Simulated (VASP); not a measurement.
# The defect Si_Sr2 in Sr2SiS4 (P2_1/m), part 3 of 3

Aim: the formation energy and local structure of the defect Si_Sr2 in Sr2SiS4 (P2_1/m). The start is a computed cell from the Materials Project.

VASP 6.6.1, plane waves and PAW; the level of theory is named at each step.

So far. Step 8 (Going on with the relaxation): The run ended after 19 ionic steps, 0.041 eV below its first step, once the forces on the free atoms met EDIFFG = -0.03. Step 8 (Going on with the relaxation): Si left its start by 0.52 Å, and its nearest neighbours now lie at 2.34, 2.41 and 2.41 Å.

### Step 10. Going on with the relaxation

This cell carries charge +1, set by NELECT and balanced by a uniform background.

INCAR

```
SYSTEM = Sr15Si9S32
PREC = Normal
ENCUT = 300
EDIFF = 1E-05
NELM = 120
ISMEAR = 0
SIGMA = 0.05
LREAL = Auto
ALGO = Fast
GGA = PS
NELECT = 377
ISPIN = 2
MAGMOM = 0.6 0 0 0 0 0 0 0 0 0 0 0 0 0 0 0 0 0 0 0 0 0 0 0 0 0.6 0 0 0 0 0 0 0 0.6 0 0 0 0 0 0 0 0 0 0 0.6 0 0 0 0 0 0 0 0 0 0 0
LORBIT = 11
LWAVE = True
LCHARG = .FALSE.
KPAR = 4
IBRION = 2
NSW = 50
ISIF = 2
EDIFFG = -0.03
POTIM = 0.25
MAXMIX = 40
ISYM = 0
```

POSCAR

```
Sr15Si9S32
1.0
   -9.0897354922      6.5640055546      7.7979513741
    3.9484274822     -6.5640055546      7.7593381221
    9.0897354922      6.5640055546     -7.7979513741
Si Sr S
9 15 32
Direct
    0.3642916763      0.1009009756      0.4981594704
    0.2749833148      0.2563318045      0.7290730959
    0.2716614004      0.7596743370      0.2369602167
    0.7722525549      0.2576920442      0.2345317709
    0.7721777225      0.7571469484      0.7346820994
    0.2257338783      0.2369036629      0.2640029421
    0.2273420345      0.7419903743      0.7655162908
    0.7225917979      0.2365795097      0.7611338728
    0.7264454817      0.7417529459      0.2648015427
    0.3504453316      0.6121063747      0.0116728046
    0.8507384756      0.1172888089      0.0176052576
    0.8506412679      0.6167230213      0.5163689451
    0.1527594527      0.3778368723      0.4859681841
    0.1458270919      0.8835372666      0.9797772960
    0.6436153753      0.3788400150      0.9770938145
    0.6531923142      0.8825332060      0.4870665826
    0.0882578062      0.3212164658      0.9838247510
    0.0892398333      0.8300457523      0.4902118186
    0.5898665461      0.3298068970      0.4880556366
    0.5885899878      0.8259665012      0.9869368757
    0.4106095504      0.1732539244      0.0107698025
    0.4150553349      0.6766106705      0.5187052244
    0.9093687879      0.1740777608      0.5113575895
    0.9092702641      0.6786938630      0.0127628748
    0.4075625212      0.4830266692      0.8226992300
    0.4030219481      0.0040041276      0.3518229586
    0.9066755498      0.4763917485      0.3194093716
    0.9062934921      0.9753385555      0.8183316443
    0.0876500477      0.0207796548      0.1750983560
    0.0931770773      0.5238775323      0.6811943464
    0.5916433971      0.0207625106      0.6796925609
    0.5924011131      0.5234449340      0.1798496343
    0.1938718772      0.2706523197      0.8317499198
    0.2160013177      0.8289998348      0.3631206190
    0.6899887592      0.2738952093      0.3331878126
    0.6899465935      0.7721185788      0.8317290765
    0.3109160822      0.2286727860      0.1711467816
    0.3091526618      0.7245546267      0.6669774935
    0.8078545320      0.2283860632      0.6691409519
    0.8081293605      0.7252601321      0.1660837988
    0.1233139443      0.1172117479      0.4966718060
    0.1214923923      0.6276180618      0.0090995068
    0.6164489804      0.1202804102      0.0008774493
    0.6150619988      0.6189168598      0.5009065594
    0.6024435968      0.3477737192      0.7227994553
    0.6295537639      0.8795473475      0.2471720190
    0.1376899703      0.3837184259      0.2532621202
    0.1320307349      0.8807900470      0.7474478857
    0.3757694010      0.3485709859      0.4950806712
    0.3826816894      0.8800917459      0.0002583988
    0.8800336385      0.3834808562      0.9952575988
    0.8829138165      0.8805504423      0.4989123109
    0.8678617075      0.1196954541      0.2525279566
    0.8675806286      0.6186650667      0.7534741370
    0.3694446939      0.1163435308      0.7421258729
    0.3680200713      0.6283946236      0.2562298974
```

KPOINTS

```
Automatic mesh
0
Gamma
2 2 2
0 0 0
```

PAW data sets: Si, Sr_sv and S (PBE family, release 64).

On the command line:

```
mpirun -np 4 vasp_std
```

The job ended after 50 min (4 MPI ranks of Intel Xeon 6975P-C (Granite Rapids), shared host; peak memory 6.5 GiB).

The run was stopped at its time limit, so it gives no result of its own.

### Step 11. The defect cell, charge 2

This step: PBEsol; plane waves and PAW (Si, Sr_sv, S) (VASP 6.6.1).

This cell carries charge +2, set by NELECT and balanced by a uniform background.

INCAR

```
SYSTEM = Sr15Si9S32
PREC = Normal
ENCUT = 300
EDIFF = 1E-05
NELM = 120
ISMEAR = 0
SIGMA = 0.05
LREAL = Auto
ALGO = Fast
GGA = PS
NELECT = 376
LORBIT = 11
LWAVE = True
LCHARG = .FALSE.
KPAR = 4
IBRION = 2
NSW = 50
ISIF = 2
EDIFFG = -0.03
POTIM = 0.4
MAXMIX = 40
ISYM = 0
```

POSCAR

```
Sr15Si9S32
1.0
   -9.0897354922      6.5640055546      7.7979513741
    3.9484274822     -6.5640055546      7.7593381221
    9.0897354922      6.5640055546     -7.7979513741
Si Sr S
9 15 32
Direct
    0.3530214200      0.1193145800      0.5200482600
    0.2732227700      0.2581399000      0.7349171300
    0.2732227700      0.7581399000      0.2349171300
    0.7732227700      0.2581399000      0.2349171300
    0.7732227700      0.7581399000      0.7349171300
    0.2267772300      0.2418601000      0.2650828700
    0.2267772300      0.7418601000      0.7650828700
    0.7267772300      0.2418601000      0.7650828700
    0.7267772300      0.7418601000      0.2650828700
    0.3505040700      0.6176273200      0.0171232500
    0.8505040700      0.1176273200      0.0171232500
    0.8505040700      0.6176273200      0.5171232500
    0.1494959300      0.3823726800      0.4828767500
    0.1494959300      0.8823726800      0.9828767500
    0.6494959300      0.3823726800      0.9828767500
    0.6494959300      0.8823726800      0.4828767500
    0.0896199300      0.3273689900      0.9877490600
    0.0896199300      0.8273689900      0.4877490600
    0.5896199300      0.3273689900      0.4877490600
    0.5896199300      0.8273689900      0.9877490600
    0.4103800700      0.1726310100      0.0122509400
    0.4103800700      0.6726310100      0.5122509400
    0.9103800700      0.1726310100      0.5122509400
    0.9103800700      0.6726310100      0.0122509400
    0.4074053700      0.4757706700      0.8183653000
    0.4037613300      0.9738510200      0.3185119200
    0.9074053700      0.4757706700      0.3183653000
    0.9074053700      0.9757706700      0.8183653000
    0.0925946300      0.0242293300      0.1816347000
    0.0925946300      0.5242293300      0.6816347000
    0.5925946300      0.0242293300      0.6816347000
    0.5925946300      0.5242293300      0.1816347000
    0.1911711600      0.2742155700      0.8330444100
    0.1913494900      0.7773051900      0.3329791000
    0.6911711600      0.2742155700      0.3330444100
    0.6911711600      0.7742155700      0.8330444100
    0.3088288400      0.2257844300      0.1669555900
    0.3088288400      0.7257844300      0.6669555900
    0.8088288400      0.2257844300      0.6669555900
    0.8088288400      0.7257844300      0.1669555900
    0.1085701500      0.1172044100      0.4997555600
    0.1168060700      0.6203233800      0.0016070000
    0.6168060700      0.1203233800      0.0016070000
    0.6168060700      0.6203233800      0.5016070000
    0.6315755700      0.3782657000      0.7460498500
    0.6312836300      0.8796766200      0.2464826900
    0.1312836300      0.3796766200      0.2464826900
    0.1312836300      0.8796766200      0.7464826900
    0.3817939900      0.3802426300      0.4984354800
    0.3831939300      0.8796766200      0.9983930000
    0.8831939300      0.3796766200      0.9983930000
    0.8831939300      0.8796766200      0.4983930000
    0.8687163700      0.1203233800      0.2535173100
    0.8687163700      0.6203233800      0.7535173100
    0.3705932900      0.1207546400      0.7531297500
    0.3687163700      0.6203233800      0.2535173100
```

KPOINTS is that of step 10.

On the command line:

```
mpirun -np 4 vasp_std
```

Wall time 9.6 min (4 MPI ranks); peak memory 4 GiB.

The run was stopped at its time limit, so it gives no result of its own.

### Step 12. Formation energies

This step: point defect, PBEsol; plane waves and PAW (VASP 6.6.1).

No new run; the numbers come from the runs before.

This step gave:

| Quantity | Value |
| --- | --- |
| formation energy of the neutral defect | 5.011 eV |
| gap of the perfect supercell, on its mesh | 2.767 eV |
| dielectric constant in the correction | 9.752 |

E_f is E(defect cell) less E(perfect cell), corrected for the atoms exchanged with their references.

References, in eV an atom: Sr -1.850 (crystal Fm-3m) and Si -5.745 (crystal Fd-3m). They were run at the supercell's cutoff and functional, without U, and count both elements from their own phases.

By charge state:

| charge | formation energy, Fermi level at the valence-band top (eV) | of which image charge (eV) | shift of the far core potentials (eV) | moment (μB) | largest move from the displaced start (Å) |
| --- | --- | --- | --- | --- | --- |
| 0 | 5.011 | 0.000 | -0.062 | no spin | 0.51 |

The potential shift aligns the single-particle levels and is not added to the energies; levels within 0.4 eV of an edge, or in cells whose shift exceeds 0.2 eV, are left out, since at this cell size they may be band states; some may be the defect's own.

### Step 13. What came out

| Property | Result |
| --- | --- |
| formation energy at charge 0 | 5.011 eV |
| gap of the perfect supercell, on its mesh | 2.77 eV |

The defect Si_Sr2 costs 5.01 eV with the Fermi level at the valence-band top, with every exchanged atom at the energy of its element. Si left its start by 0.52 Å, and its nearest neighbours now lie at 2.34, 2.41 and 2.41 Å. The supercell of 56 atoms is small, so interactions between images remain.

[Lines on the potential files, build, host, timing and source positions are cut from VASP's logs without a mark.]

[Logs are printed without paths, hosts, clocks, repeated set-up lines and the standing remarks that a program may print on its own settings, such as how far it seeks lower states.]

[Hosts, paths, dates, database ids (printed as entryN), source tags and the programs' standing remarks are cut or masked in the printed files.]

[In band tables of VASP the shares of atoms and orbitals are scaled to a sum of 1 inside the atoms' spheres.]

[Runs that stopped without an error message from VASP are left out.]
